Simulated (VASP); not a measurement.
# CdAg (P4/mmm) in VASP: further runs

CdAg is run at these levels: r2SCAN; tasks: single point.

Program: VASP 6.6.1. These are calculated values, not measurements. Logs are shortened: lines on timing, memory, paths and dates and some standing lists are left out, and cuts for length are marked.

### 1 The cell of the first run

Symmetry: P4/mmm, No. 123, tetragonal system. The conventional cell has a = 3.280 Å, b = 3.280 Å, c = 3.230 Å, α = 90.00°, β = 90.00°, γ = 90.00°. Within 3.7 Å of Cd (site symmetry 4/mmm) lie 8 Ag at 2.83 Å and 6 Cd at 3.23 to 3.28 Å. Within 3.7 Å of Ag (site symmetry 4/mmm) lie 8 Cd at 2.83 Å and 6 Ag at 3.23 to 3.28 Å.

### 2 Single point, r2SCAN (strain -0.015 along x and y, -0.030 along z)

File POSCAR:

```
CdAg
1.0
    3.2800500000      0.0000000000      0.0000000000
    0.0000000000      3.2800500000      0.0000000000
    0.0000000000      0.0000000000      3.2301000000
Cd Ag
1 1
Direct
    0.5000000000      0.5000000000      0.5000000000
    0.0000000000      0.0000000000      0.0000000000
```

File INCAR.step1:

```
SYSTEM = CdAg
PREC = Accurate ; ENCUT = 520
ISMEAR = 0 ; SIGMA = 0.15
LREAL = .False. ; LASPH = .True.
NELM = 100 ; NBANDS = 18
GGA = PE ; ALGO = Normal
EDIFF = 1E-4 ; LWAVE = .True.
LCHARG = .False.
```

File INCAR.step2:

```
SYSTEM = CdAg
PREC = Accurate ; ENCUT = 520
EDIFF = 1E-7 ; ISMEAR = 0
SIGMA = 0.15 ; LREAL = .False.
LASPH = .True. ; NELM = 100
ALGO = Normal ; ISIF = 2
LWAVE = .False. ; LCHARG = .True.
METAGGA = R2SCAN ; LMIXTAU = .True.
LELF = .True. ; LVHAR = .True.
NBANDS = 18 ; ISTART = 1
```

File KPOINTS:

```
Automatic mesh
0
Gamma
  14 14 14
  0 0 0
```

Potentials or basis: VASP PAW PBE potentials, release 64 (Cd, Ag).

Run with:

```bash
cat potpaw_PBE.64/Cd/POTCAR potpaw_PBE.64/Ag/POTCAR > POTCAR
cp INCAR.step1 INCAR
mpirun -np 1 vasp_std > vasp.out
cp INCAR.step2 INCAR
mpirun -np 1 vasp_std > vasp.out
```

OUTCAR:

```text
SYSTEM = CdAg
   PREC = Accurate
   ENCUT = 520
   EDIFF = 1E-7
   ISMEAR = 0
   LREAL = .False.
   LASPH = .True.
   NELM = 100
   ISIF = 2
   METAGGA = R2SCAN
   ISTART = 1

 ion  position               nearest neighbor table
   1  0.500  0.500  0.500-   2 2.83   2 2.83   2 2.83   2 2.83   2 2.83   2 2.83   2 2.83   2 2.83

   2  0.000  0.000  0.000-   1 2.83   1 2.83   1 2.83   1 2.83   1 2.83   1 2.83   1 2.83   1 2.83

  LATTYP: Found a simple tetragonal cell.
 ALAT       =     3.2800500000
 C/A-ratio  =     0.9847715736

  Lattice vectors:

 A1 = (   3.2800500000,   0.0000000000,   0.0000000000)
 A2 = (   0.0000000000,   3.2800500000,   0.0000000000)
 A3 = (   0.0000000000,   0.0000000000,   3.2301000000)

Analysis of symmetry for initial positions (statically):
=====================================================================
 Subroutine PRICEL returns:
 Original cell was already a primitive cell.

 Routine SETGRP: Setting up the symmetry group for a
 simple tetragonal supercell.

 Subroutine GETGRP returns: Found 16 space group operations
 (whereof 16 operations were pure point group operations)
 out of a pool of 16 trial point group operations.

The static configuration has the point symmetry D_4h.

Analysis of symmetry for dynamics (positions and initial velocities):
=====================================================================
 Subroutine PRICEL returns:
 Original cell was already a primitive cell.

 Routine SETGRP: Setting up the symmetry group for a
 simple tetragonal supercell.

 Subroutine GETGRP returns: Found 16 space group operations
 (whereof 16 operations were pure point group operations)
 out of a pool of 16 trial point group operations.

The dynamic configuration has the point symmetry D_4h.

 Subroutine INISYM returns: Found 16 space group operations
 (whereof 16 operations are pure point group operations),
 and found     1 'primitive' translations

----------------------------------------------------------------------------------------

                                     Primitive cell

  volume of cell :      34.7518

  direct lattice vectors                    reciprocal lattice vectors
     3.280050000  0.000000000  0.000000000     0.304873401  0.000000000  0.000000000
     0.000000000  3.280050000  0.000000000     0.000000000  0.304873401  0.000000000
     0.000000000  0.000000000  3.230100000     0.000000000  0.000000000  0.309587938

  length of vectors
     3.280050000  3.280050000  3.230100000     0.304873401  0.304873401  0.309587938

  position of ions in fractional coordinates (direct lattice)
     0.500000000  0.500000000  0.500000000
     0.000000000  0.000000000  0.000000000

  ion indices of the primitive-cell ions
   primitive index   ion index
                 1           1
                 2           2

----------------------------------------------------------------------------------------

 KPOINTS: Automatic mesh

Automatic generation of k-mesh.
 Grid dimensions read from file:
 generate k-points for:   14   14   14

 Generating k-lattice:

  Cartesian coordinates                     Fractional coordinates (reciprocal lattice)
     0.021776672  0.000000000  0.000000000     0.071428571  0.000000000  0.000000000
     0.000000000  0.021776672  0.000000000     0.000000000  0.071428571  0.000000000
     0.000000000  0.000000000  0.022113424     0.000000000  0.000000000  0.071428571

  Length of vectors
     0.021776672  0.021776672  0.022113424

  Shift w.r.t. Gamma in fractional coordinates (k-lattice)
     0.000000000  0.000000000  0.000000000

 Subroutine IBZKPT returns following result:
 ===========================================

 Found    288 irreducible k-points:

 Following reciprocal coordinates:
            Coordinates               Weight
  0.000000  0.000000  0.000000      1.000000
  0.071429  0.000000  0.000000      4.000000
  0.142857  0.000000  0.000000      4.000000
  0.214286  0.000000  0.000000      4.000000
  0.285714  0.000000  0.000000      4.000000
  0.357143  0.000000  0.000000      4.000000
[... 16 lines left out ...]
  0.285714  0.214286  0.000000      8.000000
  0.357143  0.214286  0.000000      8.000000
 [... further k-points ...]
   k-points           NKPTS =    288   k-points in BZ     NKDIM =    288   number of bands    NBANDS=     18
   number of dos      NEDOS =    301   number of ions     NIONS =      2
   total plane-waves  NPLWV =  13824
   dimension x,y,z NGX =    24 NGY =   24 NGZ =   24
   dimension x,y,z NGXF=    48 NGYF=   48 NGZF=   48
   ions per type =               1   1
   NGX,Y,Z   is equivalent  to a cutoff of  12.16, 12.16, 12.35 a.u.
   NGXF,Y,Z  is equivalent  to a cutoff of  24.33, 24.33, 24.70 a.u.
 SYSTEM =  CdAg
   PREC   = accura    normal or accurate (medium, high low for compatibility)
   ISTART =      1    job   : 0-new  1-cont  2-samecut
   ICHARG =      0    charge: 1-file 2-atom 10-const
   ISPIN  =      1    spin polarized calculation?
   LNONCOLLINEAR =      F non collinear calculations
   LSORBIT =      F    spin-orbit coupling
   LASPH  =      T    aspherical Exc in radial PAW
   ENCUT  =  520.0 eV  38.22 Ry    6.18 a.u.   6.10  6.10  6.01*2*pi/ulx,y,z
   NELM   =    100;   NELMIN=  2; NELMDL=  0     # of ELM steps
   EDIFF  = 0.1E-06   stopping-criterion for ELM
   LREAL  =      F    real-space projection
   EDIFFG = 0.1E-05   stopping-criterion for IOM
   NSW    =      0    number of steps for IOM
   IBRION =     -1    ionic relax: 0-MD 1-quasi-New 2-CG
   NFREE  =      0    steps in history (QN), initial steepest desc. (CG)
   ISIF   =      2    stress and relaxation
   ISYM   =      2    0-nonsym 1-usesym 2-fastsym
   POTIM  = 0.5000    time-step for ionic-motion
   TEBEG  =    0.0;   TEEND  =   0.0 temperature during run
   PSTRESS=    0.0 pullay stress
   NELECT =      23.0000    total number of electrons
   NUPDOWN=      -1.0000    fix difference up-down
   EMIN   =  10.00;   EMAX   =-10.00  energy-range for DOS
   EFERMI =   0.00;   METHOD = LEGACY
   ISMEAR =     0;   SIGMA  =   0.15  broadening in eV -4-tet -1-fermi 0-gaus
   EFERMI_NEDOS =   21; number of points for ismear=-14 and -15
   IALGO  =     38    algorithm
   IMIX   =      4    mixing-type and parameters
     AMIX     =   0.40;   BMIX     =  1.00
     AMIX_MAG =   1.60;   BMIX_MAG =  1.00
  volume/ion in A,a.u.               =      17.38       117.26
  Fermi-wavevector in a.u.,A,eV,Ry     =   1.426675  2.696025 27.693331  2.035402
  Thomas-Fermi vector in A             =   2.546927
   LORBIT       =      0    0 simple, 1 ext, 2 COOP (PROOUT), +10 PAW based schemes
   METAGGA = R2SCAN    functional components
   LHFCALC =     F    Hartree Fock is set to
   AEXX    =    0.0000 exact exchange contribution
   IVDW    =     0    specifies the selected vdW correction
   LEPSILON=     F    determine dielectric tensor
   LRPA    =     F    only Hartree local field effects (RPA)
 non-spin polarized calculation
 Gauss-broadening in eV      SIGMA  =   0.15
  energy-cutoff  :      520.00
  volume of cell :       34.75
 maximum number of plane-waves:       958
   NGX = 13   NGY = 13   NGZ = 13

 number of electron      22.9999995 magnetization

 Free energy of the ion-electron system (eV)
  ---------------------------------------------------
  ext. energy  EPLUGINS =         0.00000000
  ---------------------------------------------------
  free energy    TOTEN  =       -41.50811486 eV

  energy without entropy =      -41.50374598  energy(sigma->0) =      -41.50593042

 E-fermi :   6.5352     XC(G=0): -13.0800

 val. band max:        6.5234849190   @ k =   0.4286   0.3571   0.2143
 cond. band min:       6.5486985933   @ k =   0.4286   0.2143   0.3571
 fundamental gap:      0.0252136743
 Fermi energy:         6.5352002847

 k-point     1 :       0.0000    0.0000    0.0000
  band No.  band energies     occupation
      1      -3.7168      2.00000
      2      -3.7004      2.00000
      3      -3.1078      2.00000
      4      -2.8701      2.00000
      5      -2.8379      2.00000
      6      -2.8379      2.00000
[... 10 lines left out ...]
     17      18.2368      0.00000
     18      24.3339      0.00000

 k-point     2 :       0.0714    0.0000    0.0000
  band No.  band energies     occupation
      1      -3.7015      2.00000
      2      -3.6716      2.00000
      3      -3.0218      2.00000
      4      -2.8765      2.00000
      5      -2.8444      2.00000
      6      -2.8307      2.00000
[... 10 lines left out ...]
     17      18.4883      0.00000
     18      23.9940      0.00000

 k-point     3 :       0.1429    0.0000    0.0000
  band No.  band energies     occupation
      1      -3.6628      2.00000
      2      -3.5890      2.00000
      3      -2.8944      2.00000
      4      -2.8627      2.00000
      5      -2.8104      2.00000
      6      -2.7625      2.00000
[... 10 lines left out ...]
     17      20.2445      0.00000
     18      23.2322      0.00000

 k-point     4 :       0.2143    0.0000    0.0000
  band No.  band energies     occupation
      1      -3.6065      2.00000
      2      -3.4728      2.00000
      3      -2.9200      2.00000
      4      -2.8890      2.00000
      5      -2.7807      2.00000
      6      -2.3340      2.00000
[... 375 lines left out ...]
      4      -2.9751      2.00000
      5      -2.8054      2.00000
      6      -1.5045      2.00000
[... 10 lines left out ...]
     17      22.0611      0.00000
     18      22.4177      0.00000

 k-point    23 :       0.2857    0.2143    0.0000
  band No.  band energies     occupation
      1      -3.4631      2.00000
      2      -3.2250      2.00000
      3      -3.1071      2.00000
      4      -3.0115      2.00000
      5      -2.8344      2.00000
      6      -0.9737      2.00000
[... 10 lines left out ...]
     17      21.6151      0.00000
     18      22.8427      0.00000

 k-point    24 :       0.3571    0.2143    0.0000
  band No.  band energies     occupation
      1      -3.4283      2.00000
      2      -3.2872      2.00000
      3      -3.0388      2.00000
      4      -2.9866      2.00000
      5      -2.8672      2.00000
      6      -0.4169      2.00000
[... 10 lines left out ...]
     17      20.8660      0.00000
     18      21.6002      0.00000

 [... further k-points ...]

------------------------ aborting loop because EDIFF is reached ----------------------------------------

  FORCE on cell =-STRESS in cart. coord.  units (eV):
  Direction    XX          YY          ZZ          XY          YZ          ZX
  --------------------------------------------------------------------------------------
  -------------------------------------------------------------------------------------
  Total        1.8344239      1.8344239      1.9316578      0.0000000     -0.0000000      0.0000000
  in kB       84.5733209     84.5733209     89.0561443      0.0000000     -0.0000000      0.0000000
  external PRESSURE =      86.0675954 kB  Pullay stress =       0.0000000 kB

 VOLUME and BASIS-vectors are now :
 -----------------------------------------------------------------------------
  energy-cutoff  :      520.00
  volume of cell :       34.75
      direct lattice vectors                 reciprocal lattice vectors
     3.280050000  0.000000000  0.000000000     0.304873401  0.000000000  0.000000000
     0.000000000  3.280050000  0.000000000     0.000000000  0.304873401  0.000000000
     0.000000000  0.000000000  3.230100000     0.000000000  0.000000000  0.309587938

 POSITION                                       TOTAL-FORCE (eV/Angst)
 -----------------------------------------------------------------------------------
      1.64003      1.64003      1.61505         0.000000      0.000000      0.000000
      0.00000      0.00000      0.00000         0.000000      0.000000      0.000000
 -----------------------------------------------------------------------------------
    total drift:                                0.000000      0.000000     -0.000000

  FREE ENERGIE OF THE ION-ELECTRON SYSTEM (eV)
  ---------------------------------------------------
  free  energy   TOTEN  =       -41.5081148624 eV

  energy  without entropy=      -41.5037459802  energy(sigma->0) =      -41.50593042
```

Wall time 3.8 min (1 thread of Intel Xeon 6975P-C, shared host); peak memory 0.3 GiB.

What came out:

* Free energy: -41.5081 eV
* Pressure: 8.6 GPa
* Band gap on the k mesh: zero (an odd number of electrons rules out a gap without spin polarisation)

Stress tensor (GPa, compression positive):
```
8.46 0.00 0.00
0.00 8.46 0.00
0.00 0.00 8.91
```

Levels at points of the mesh, in eV from the Fermi level:
| k point | band 9 | band 10 | band 11 | band 12 | band 13 | band 14 | band 15 | band 16 |
| --- | --- | --- | --- | --- | --- | --- | --- | --- |
| (0.00, 0.00, 0.00) | -4.79 | -4.78 | -4.78 | 5.30 | 5.30 | 5.78 | 10.88 | 11.34 |
| (0.50, 0.00, 0.00) | -5.51 | -5.13 | -4.98 | -3.20 | 11.14 | 11.42 | 11.57 | 11.87 |
| (0.50, 0.50, 0.00) | -4.87 | -4.56 | -1.80 | -1.80 | 1.67 | 2.07 | 12.67 | 12.81 |
| (0.00, 0.00, 0.50) | -5.58 | -5.01 | -4.96 | -3.04 | 11.30 | 11.30 | 11.56 | 11.56 |
| (0.50, 0.00, 0.50) | -4.88 | -4.52 | -1.73 | -1.69 | 1.82 | 2.23 | 12.31 | 12.52 |
| (0.50, 0.50, 0.50) | -4.52 | -4.48 | 3.01 | 4.36 | 4.43 | 4.43 | 4.52 | 4.66 |

Caveat: the cell differs from its parent crystal (strain -0.015 along x and y, -0.030 along z); the cell stands under pressure; the PAW data sets were made with another functional, which shifts forces and pressure a little.

(Continued in part 2 of 2.)

The gap in the log of VASP goes by the Fermi energy; the results here count the filled bands.